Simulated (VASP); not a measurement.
# NaLiZnS2 (P3m1) in VASP: further runs

Runs on NaLiZnS2. Level: PBEsol. Tasks: single point.

All numbers are computed with VASP 6.6.1; they aren't measurements. Logs are shortened: lines on timing, memory, paths and dates and some standing lists are left out, and cuts for length are marked.

## 1. The cell of the first run

The structure is trigonal, space group P3m1 (No. 156). Conventional cell: a = 3.863 Å, b = 3.863 Å, c = 7.029 Å, α = 90.00°, β = 90.00°, γ = 120.00°. Within 3.7 Å of Na (site symmetry 3m) lie 6 S at 2.82 to 3.03 Å and 3 Li at 3.22 Å and 3 Zn at 3.67 Å. Within 3.1 Å of Li (site symmetry 3m) lie 4 S at 2.31 to 2.65 Å and 3 Zn at 2.86 Å. Zn (site symmetry 3m) has 4 S at 2.39 Å and 3 Li at 2.86 Å within 3.2 Å. Within 3.2 Å of S (site symmetry 3m) lie 3 Zn at 2.39 Å and 1 Li at 2.65 Å and 3 Na at 3.03 Å. Within 3.1 Å of S (site symmetry 3m) lie 3 Li at 2.31 Å and 1 Zn at 2.39 Å and 3 Na at 2.82 Å.

## 2. Single point, PBEsol (strain -0.030 along x and y, +0.030 along z)

Contents of INCAR:

```
SYSTEM = NaLiZnS2
  ALGO = Normal
  EDIFF = 1E-7
  ENCUT = 520
  GGA = PS
  ISIF = 2
  ISMEAR = 0
  LASPH = .True.
  LCHARG = .False.
  LREAL = .False.
  LWAVE = .False.
  NBANDS = 25
  NELM = 60
  PREC = Accurate
  SIGMA = 0.05
```

Contents of KPOINTS:

```
k-points
0
Gamma
  9 9 4
  0 0 0
```

Contents of POSCAR:

```
NaLiZnS2
1.0
    3.8625946095      0.0000000000      0.0000000000
   -1.9312973048      3.3451050564      0.0000000000
    0.0000000000      0.0000000000      7.0285655000
Na Li Zn S
1 1 1 2
Direct
    0.0000000000      0.0000000000      0.0261640000
    0.3333333333      0.6666666667      0.3566470000
    0.6666666667      0.3333333333      0.6116340000
    0.3333333333      0.6666666667      0.7338120000
    0.6666666667      0.3333333333      0.2717430000
```

Potentials or basis: VASP PAW PBE potentials, release 64 (Na_pv, Li_sv, Zn, S).

Command:

```console
> cat potpaw_PBE.64/Na_pv/POTCAR potpaw_PBE.64/Li_sv/POTCAR potpaw_PBE.64/Zn/POTCAR potpaw_PBE.64/S/POTCAR > POTCAR
> mpirun -np 1 vasp_std > vasp.out
```

OUTCAR:

```text
SYSTEM = NaLiZnS2
   EDIFF = 1E-7
   ENCUT = 520
   GGA = PS
   ISIF = 2
   ISMEAR = 0
   LASPH = .True.
   LREAL = .False.
   NELM = 60
   PREC = Accurate

 ion  position               nearest neighbor table
   1  0.000  0.000  0.026-
   2  0.333  0.667  0.357-   5 2.31   5 2.31   5 2.31   4 2.65
   3  0.667  0.333  0.612-   5 2.39   4 2.39   4 2.39   4 2.39
   4  0.333  0.667  0.734-   3 2.39   3 2.39   3 2.39   2 2.65
   5  0.667  0.333  0.272-   2 2.31   2 2.31   2 2.31   3 2.39

  LATTYP: Found a hexagonal cell.
 ALAT       =     3.8625946095
 C/A-ratio  =     1.8196487622

  Lattice vectors:

 A1 = (   3.8625946095,   0.0000000000,   0.0000000000)
 A2 = (  -1.9312973048,   3.3451050564,   0.0000000000)
 A3 = (   0.0000000000,   0.0000000000,   7.0285655000)

Analysis of symmetry for initial positions (statically):
=====================================================================
 Subroutine PRICEL returns:
 Original cell was already a primitive cell.

 Routine SETGRP: Setting up the symmetry group for a
 hexagonal supercell.

 Subroutine GETGRP returns: Found  6 space group operations
 (whereof  6 operations were pure point group operations)
 out of a pool of 24 trial point group operations.

The static configuration has the point symmetry C_3v.

Analysis of symmetry for dynamics (positions and initial velocities):
=====================================================================
 Subroutine PRICEL returns:
 Original cell was already a primitive cell.

 Routine SETGRP: Setting up the symmetry group for a
 hexagonal supercell.

 Subroutine GETGRP returns: Found  6 space group operations
 (whereof  6 operations were pure point group operations)
 out of a pool of 24 trial point group operations.

The dynamic configuration has the point symmetry C_3v.

 Subroutine INISYM returns: Found  6 space group operations
 (whereof  6 operations are pure point group operations),
 and found     1 'primitive' translations

----------------------------------------------------------------------------------------

                                     Primitive cell

  volume of cell :      90.8146

  direct lattice vectors                    reciprocal lattice vectors
     3.862594609  0.000000000  0.000000000     0.258893335  0.149472137  0.000000000
    -1.931297305  3.345105056  0.000000000     0.000000000  0.298944273  0.000000000
     0.000000000  0.000000000  7.028565500     0.000000000  0.000000000  0.142276543

  length of vectors
     3.862594609  3.862594610  7.028565500     0.298944273  0.298944273  0.142276543

  position of ions in fractional coordinates (direct lattice)
     0.000000000  0.000000000  0.026164000
     0.333333333  0.666666667  0.356647000
     0.666666667  0.333333333  0.611634000
     0.333333333  0.666666667  0.733812000
     0.666666667  0.333333333  0.271743000

  ion indices of the primitive-cell ions
   primitive index   ion index
                 1           1
                 2           2
                 3           3
                 4           4
                 5           5

----------------------------------------------------------------------------------------

 KPOINTS: k-points

Automatic generation of k-mesh.
 Grid dimensions read from file:
 generate k-points for:    9    9    4

 Generating k-lattice:

  Cartesian coordinates                     Fractional coordinates (reciprocal lattice)
     0.028765926  0.016608015  0.000000000     0.111111111 -0.000000000  0.000000000
     0.000000000  0.033216030  0.000000000     0.000000000  0.111111111  0.000000000
     0.000000000  0.000000000  0.035569136     0.000000000  0.000000000  0.250000000

  Length of vectors
     0.033216030  0.033216030  0.035569136

  Shift w.r.t. Gamma in fractional coordinates (k-lattice)
     0.000000000  0.000000000  0.000000000

 Subroutine IBZKPT returns following result:
 ===========================================

 Found     43 irreducible k-points:

 Following reciprocal coordinates:
            Coordinates               Weight
  0.000000  0.000000  0.000000      1.000000
  0.111111  0.000000  0.000000      6.000000
  0.222222  0.000000  0.000000      6.000000
  0.333333  0.000000  0.000000      6.000000
  0.444444  0.000000  0.000000      6.000000
  0.111111  0.111111  0.000000      6.000000
[... 16 lines left out ...]
  0.222222  0.111111  0.250000     12.000000
 -0.111111  0.333333  0.250000     12.000000
 [... further k-points ...]
   k-points           NKPTS =     43   k-points in BZ     NKDIM =     43   number of bands    NBANDS=     25
   number of dos      NEDOS =    301   number of ions     NIONS =      5
   total plane-waves  NPLWV =  48600
   dimension x,y,z NGX =    30 NGY =   30 NGZ =   54
   dimension x,y,z NGXF=    60 NGYF=   60 NGZF=  108
   ions per type =               1   1   1   2
   NGX,Y,Z   is equivalent  to a cutoff of  12.91, 12.91, 12.77 a.u.
   NGXF,Y,Z  is equivalent  to a cutoff of  25.82, 25.82, 25.55 a.u.
 SYSTEM =  NaLiZnS2
   PREC   = accura    normal or accurate (medium, high low for compatibility)
   ISTART =      0    job   : 0-new  1-cont  2-samecut
   ICHARG =      2    charge: 1-file 2-atom 10-const
   ISPIN  =      1    spin polarized calculation?
   LNONCOLLINEAR =      F non collinear calculations
   LSORBIT =      F    spin-orbit coupling
   LASPH  =      T    aspherical Exc in radial PAW
   ENCUT  =  520.0 eV  38.22 Ry    6.18 a.u.   7.18  7.18 13.07*2*pi/ulx,y,z
   NELM   =     60;   NELMIN=  2; NELMDL= -5     # of ELM steps
   EDIFF  = 0.1E-06   stopping-criterion for ELM
   LREAL  =      F    real-space projection
   EDIFFG = 0.1E-05   stopping-criterion for IOM
   NSW    =      0    number of steps for IOM
   IBRION =     -1    ionic relax: 0-MD 1-quasi-New 2-CG
   NFREE  =      0    steps in history (QN), initial steepest desc. (CG)
   ISIF   =      2    stress and relaxation
   ISYM   =      2    0-nonsym 1-usesym 2-fastsym
   POTIM  = 0.5000    time-step for ionic-motion
   TEBEG  =    0.0;   TEEND  =   0.0 temperature during run
   PSTRESS=    0.0 pullay stress
   NELECT =      34.0000    total number of electrons
   NUPDOWN=      -1.0000    fix difference up-down
   EMIN   =  10.00;   EMAX   =-10.00  energy-range for DOS
   EFERMI =   0.00;   METHOD = LEGACY
   ISMEAR =     0;   SIGMA  =   0.05  broadening in eV -4-tet -1-fermi 0-gaus
   EFERMI_NEDOS =   21; number of points for ismear=-14 and -15
   IALGO  =     38    algorithm
   IMIX   =      4    mixing-type and parameters
     AMIX     =   0.40;   BMIX     =  1.00
     AMIX_MAG =   1.60;   BMIX_MAG =  1.00
  volume/ion in A,a.u.               =      18.16       122.57
  Fermi-wavevector in a.u.,A,eV,Ry     =   1.179911  2.229709 18.941897  1.392190
  Thomas-Fermi vector in A             =   2.316213
   LORBIT       =      0    0 simple, 1 ext, 2 COOP (PROOUT), +10 PAW based schemes
   GGA     = PS    functional components
   LHFCALC =     F    Hartree Fock is set to
   AEXX    =    0.0000 exact exchange contribution
   IVDW    =     0    specifies the selected vdW correction
   LEPSILON=     F    determine dielectric tensor
   LRPA    =     F    only Hartree local field effects (RPA)
 non-spin polarized calculation
 Gauss-broadening in eV      SIGMA  =   0.05
  energy-cutoff  :      520.00
  volume of cell :       90.81
 maximum number of plane-waves:      2463
 NGX is ok and might be reduce to    30
   NGX = 15   NGY = 15   NGZ = 27

 number of electron      33.9999996 magnetization

 Free energy of the ion-electron system (eV)
  ---------------------------------------------------
  ext. energy  EPLUGINS =         0.00000000
  ---------------------------------------------------
  free energy    TOTEN  =       -19.05911144 eV

  energy without entropy =      -19.05911144  energy(sigma->0) =      -19.05911144

 E-fermi :   2.2003     XC(G=0):  -9.2485

 val. band max:        1.9664311957   @ k =   0.0000   0.0000   0.0000
 cond. band min:       3.7163281374   @ k =   0.0000   0.0000   0.0000
 fundamental gap:      1.7498969417
 Fermi energy:         2.2003223762

 k-point     1 :       0.0000    0.0000    0.0000
  band No.  band energies     occupation
      1     -41.3766      2.00000
      2     -20.6209      2.00000
      3     -20.6209      2.00000
      4     -20.6178      2.00000
      5     -10.7416      2.00000
      6      -9.2196      2.00000
[... 17 lines left out ...]
     24       9.5683      0.00000
     25       9.8435      0.00000

 k-point     2 :       0.1111    0.0000    0.0000
  band No.  band energies     occupation
      1     -41.3765      2.00000
      2     -20.6237      2.00000
      3     -20.6215      2.00000
      4     -20.6171      2.00000
      5     -10.6695      2.00000
      6      -9.1856      2.00000
[... 17 lines left out ...]
     24       9.8674      0.00000
     25      10.0518      0.00000

 k-point     3 :       0.2222    0.0000    0.0000
  band No.  band energies     occupation
      1     -41.3761      2.00000
      2     -20.6310      2.00000
      3     -20.6231      2.00000
      4     -20.6154      2.00000
      5     -10.4756      2.00000
      6      -9.0980      2.00000
[... 17 lines left out ...]
     24       9.6394      0.00000
     25      10.6549      0.00000

 k-point     4 :       0.3333    0.0000    0.0000
  band No.  band energies     occupation
      1     -41.3756      2.00000
      2     -20.6391      2.00000
      3     -20.6250      2.00000
      4     -20.6134      2.00000
      5     -10.2309      2.00000
      6      -8.9968      2.00000
[... 17 lines left out ...]
     24       9.8256      0.00000
     25      11.6375      0.00000
[... 477 lines left out ...]
 k-point    22 :       0.1111    0.1111    0.2500
  band No.  band energies     occupation
      1     -41.3762      2.00000
      2     -20.6285      2.00000
      3     -20.6229      2.00000
      4     -20.6159      2.00000
      5     -10.5244      2.00000
      6      -9.1466      2.00000
[... 17 lines left out ...]
     24       9.9678      0.00000
     25      10.4081      0.00000

 k-point    23 :       0.2222    0.1111    0.2500
  band No.  band energies     occupation
      1     -41.3758      2.00000
      2     -20.6356      2.00000
      3     -20.6252      2.00000
      4     -20.6141      2.00000
      5     -10.3076      2.00000
      6      -9.0413      2.00000
[... 17 lines left out ...]
     24      10.0430      0.00000
     25      11.0336      0.00000

 k-point    24 :      -0.1111    0.3333    0.2500
  band No.  band energies     occupation
      1     -41.3758      2.00000
      2     -20.6356      2.00000
      3     -20.6252      2.00000
      4     -20.6141      2.00000
      5     -10.3067      2.00000
      6      -9.0430      2.00000
[... 17 lines left out ...]
     24       9.8157      0.00000
     25      10.8132      0.00000

 [... further k-points ...]
[... 5 lines left out ...]
  --------------------------------------------------------------------------------------
  -------------------------------------------------------------------------------------
  Total        0.6286135      0.6286135     -2.0068390     -0.0000000      0.0000000      0.0000000
  in kB       11.0901822     11.0901822    -35.4052395     -0.0000000      0.0000000      0.0000000
  external PRESSURE =      -4.4082917 kB  Pullay stress =       0.0000000 kB

 VOLUME and BASIS-vectors are now :
 -----------------------------------------------------------------------------
  energy-cutoff  :      520.00
  volume of cell :       90.81
      direct lattice vectors                 reciprocal lattice vectors
     3.862594609  0.000000000  0.000000000     0.258893335  0.149472137  0.000000000
    -1.931297305  3.345105056  0.000000000     0.000000000  0.298944273  0.000000000
     0.000000000  0.000000000  7.028565500     0.000000000  0.000000000  0.142276543

 POSITION                                       TOTAL-FORCE (eV/Angst)
 -----------------------------------------------------------------------------------
      0.00000      0.00000      0.18390        -0.000000     -0.000000      0.036642
     -0.00000      2.23007      2.50672        -0.000000     -0.000000      0.061215
      1.93130      1.11504      4.29891         0.000000      0.000000     -0.309943
     -0.00000      2.23007      5.15765        -0.000000     -0.000000     -0.153762
      1.93130      1.11504      1.90996        -0.000000     -0.000000      0.365848
 -----------------------------------------------------------------------------------
    total drift:                               -0.000000      0.000001      0.000614

  FREE ENERGIE OF THE ION-ELECTRON SYSTEM (eV)
  ---------------------------------------------------
  free  energy   TOTEN  =       -19.0591114363 eV

  energy  without entropy=      -19.0591114363  energy(sigma->0) =      -19.05911144
```

It took 59 s on 1 thread of AMD EPYC 9R45 (Zen 5), shared host; peak memory 0.23 GiB.

Results:

```yaml
Free_energy: -19.0591 eV
Largest_force: 0.366 eV/Å
Band_gap_on_the_k_mesh: 1.75 eV, direct
```

Forces on the atoms (eV/Å):
```
Na   0.000  0.000  0.037
Li   0.000  0.000  0.061
Zn   0.000  0.000 -0.310
S    0.000  0.000 -0.154
S    0.000  0.000  0.366
```

Caveat: the cell differs from its parent crystal (strain -0.030 along x and y, +0.030 along z); the cutoff is under 1.25 times the usual one of these potentials, so pressure, stress and relaxed cells hold a basis-set (Pulay) error; the PAW data sets were made with another functional, which shifts forces and pressure a little. A k mesh can miss the band edges.

## 3. Single point, PBEsol (strain +0.000 along x and y, -0.030 along z)

Contents of INCAR:

```
SYSTEM = NaLiZnS2
PREC = Accurate
ENCUT = 520
EDIFF = 1E-6
ISMEAR = 0
SIGMA = 0.05
LREAL = .FALSE.
LASPH = .TRUE.
NELM = 60
ALGO = Normal
ISIF = 2
LWAVE = .FALSE.
LCHARG = .FALSE.
GGA = PS
NBANDS = 25
```

Contents of KPOINTS:

```
regular mesh
0
G
  9 9 4
  0 0 0
```

Edit POSCAR of step 2 so:

```diff
@@ -2,5 +2,5 @@
 1.0
-    3.8625946095      0.0000000000      0.0000000000
-   -1.9312973048      3.3451050564      0.0000000000
-    0.0000000000      0.0000000000      7.0285655000
+    3.9820562985      0.0000000000      0.0000000000
+   -1.9910281493      3.4485619138      0.0000000000
+    0.0000000000      0.0000000000      6.6191345000
 Na Li Zn S
```

Potentials or basis: VASP PAW PBE potentials, release 64 (Na_pv, Li_sv, Zn, S).

Command:

```console
> cat potpaw_PBE.64/Na_pv/POTCAR potpaw_PBE.64/Li_sv/POTCAR potpaw_PBE.64/Zn/POTCAR potpaw_PBE.64/S/POTCAR > POTCAR
> mpirun -np 1 vasp_std > vasp.out
```

Run time: 53 s. Hardware: 1 thread of AMD EPYC 9R45 (Zen 5), shared host; peak memory 0.23 GiB.

It converged, with:

```
Free energy            : -19.0864 eV
Largest force          : 0.339 eV/Å
Band gap on the k mesh : 1.82 eV, direct
```

Forces on the atoms (eV/Å):
```
Na   0.000  0.000 -0.051
Li   0.000  0.000  0.002
Zn   0.000  0.000  0.314
S    0.000  0.000  0.074
S    0.000  0.000 -0.339
```

Levels at points of the mesh, in eV from the valence-band top:
```csv
k point,band 15,band 16,band 17,band 18,band 19,band 20
"(0.00, 0.00, 0.00)",-0.13,0.00,0.00,1.82,4.87,6.22
"(0.00, 0.00, 0.50)",-0.81,-0.10,-0.10,2.58,5.52,6.13
```

Caveat: the cell differs from its parent crystal (strain +0.000 along x and y, -0.030 along z); the cutoff is under 1.25 times the usual one of these potentials, so pressure, stress and relaxed cells hold a basis-set (Pulay) error; the PAW data sets were made with another functional, which shifts forces and pressure a little.

## 4. Single point, PBEsol (strain -0.015 along x and y, +0.000 along z)

Contents of INCAR:

```
SYSTEM = NaLiZnS2
ALGO = Normal
EDIFF = 1E-6
ENCUT = 520
GGA = PS
ISIF = 2
ISMEAR = 0
LASPH = .True.
LCHARG = .True.
LELF = .True.
LREAL = .False.
LVHAR = .True.
LWAVE = .False.
NBANDS = 25
NELM = 80
PREC = Accurate
SIGMA = 0.05
```

Contents of KPOINTS:

```
k-points
0
Gamma
  9 9 4
  0 0 0
```

Edit POSCAR of step 3 so:

```diff
@@ -2,5 +2,5 @@
 1.0
-    3.9820562985      0.0000000000      0.0000000000
-   -1.9910281493      3.4485619138      0.0000000000
-    0.0000000000      0.0000000000      6.6191345000
+    3.9223254540      0.0000000000      0.0000000000
+   -1.9611627270      3.3968334851      0.0000000000
+    0.0000000000      0.0000000000      6.8238500000
 Na Li Zn S
```

Command:

```console
> cat potpaw_PBE.64/Na_pv/POTCAR potpaw_PBE.64/Li_sv/POTCAR potpaw_PBE.64/Zn/POTCAR potpaw_PBE.64/S/POTCAR > POTCAR
> mpirun -np 1 vasp_std > vasp.out
```

Wall time 58 s (1 thread of AMD EPYC 9R45 (Zen 5), shared host); peak memory 0.24 GiB.

The run converged. Its results:

```
Free energy            : -19.1060 eV
Largest force          : 0.084 eV/Å
Band gap on the k mesh : 1.81 eV, direct
```

Forces on the atoms (eV/Å):
```
Na   0.000  0.000 -0.011
Li   0.000  0.000  0.045
Zn   0.000  0.000 -0.059
S    0.000  0.000 -0.059
S    0.000  0.000  0.084
```

Levels at points of the mesh, in eV from the valence-band top:
| k point | band 14 | band 15 | band 16 | band 17 | band 18 | band 19 | band 20 | band 21 |
| --- | --- | --- | --- | --- | --- | --- | --- | --- |
| (0.00, 0.00, 0.00) | -0.87 | -0.33 | 0.00 | 0.00 | 1.81 | 4.74 | 6.26 | 6.26 |
| (0.00, 0.00, 0.50) | -0.81 | -0.81 | -0.08 | -0.08 | 2.59 | 5.45 | 6.18 | 6.18 |

Caveat: the cell differs from its parent crystal (strain -0.015 along x and y, +0.000 along z); the cutoff is under 1.25 times the usual one of these potentials, so pressure, stress and relaxed cells hold a basis-set (Pulay) error; the PAW data sets were made with another functional, which shifts forces and pressure a little. A k mesh can miss the band edges.

## 5. Overview

| cell | gap on the mesh (eV) | largest force (eV/Å) |
| --- | --- | --- |
| a = 3.863, b = 3.863, c = 7.029 Å, angles 90.0, 90.0, 120.0°, 5 atoms | 1.75 | 0.37 |
| a = 3.982, b = 3.982, c = 6.619 Å, angles 90.0, 90.0, 120.0°, 5 atoms | 1.82 | 0.34 |
| a = 3.922, b = 3.922, c = 6.824 Å, angles 90.0, 90.0, 120.0°, 5 atoms | 1.81 | 0.08 |

Alike in all rows: task single point; level PBEsol; potentials or basis VASP PAW PBE potentials, release 64 (Na_pv, Li_sv, Zn, S); no spin polarisation; k mesh 9 × 9 × 4; cutoff (eV) 520; smearing gaussian 0.05 eV.

Caveats: the cutoff is under 1.25 times the usual one of these potentials, so pressure, stress and relaxed cells hold a basis-set (Pulay) error; the PAW data sets were made with another functional, which shifts forces and pressure a little.

Total energies depend on the potentials used, so only differences within one code and one set of settings carry meaning.
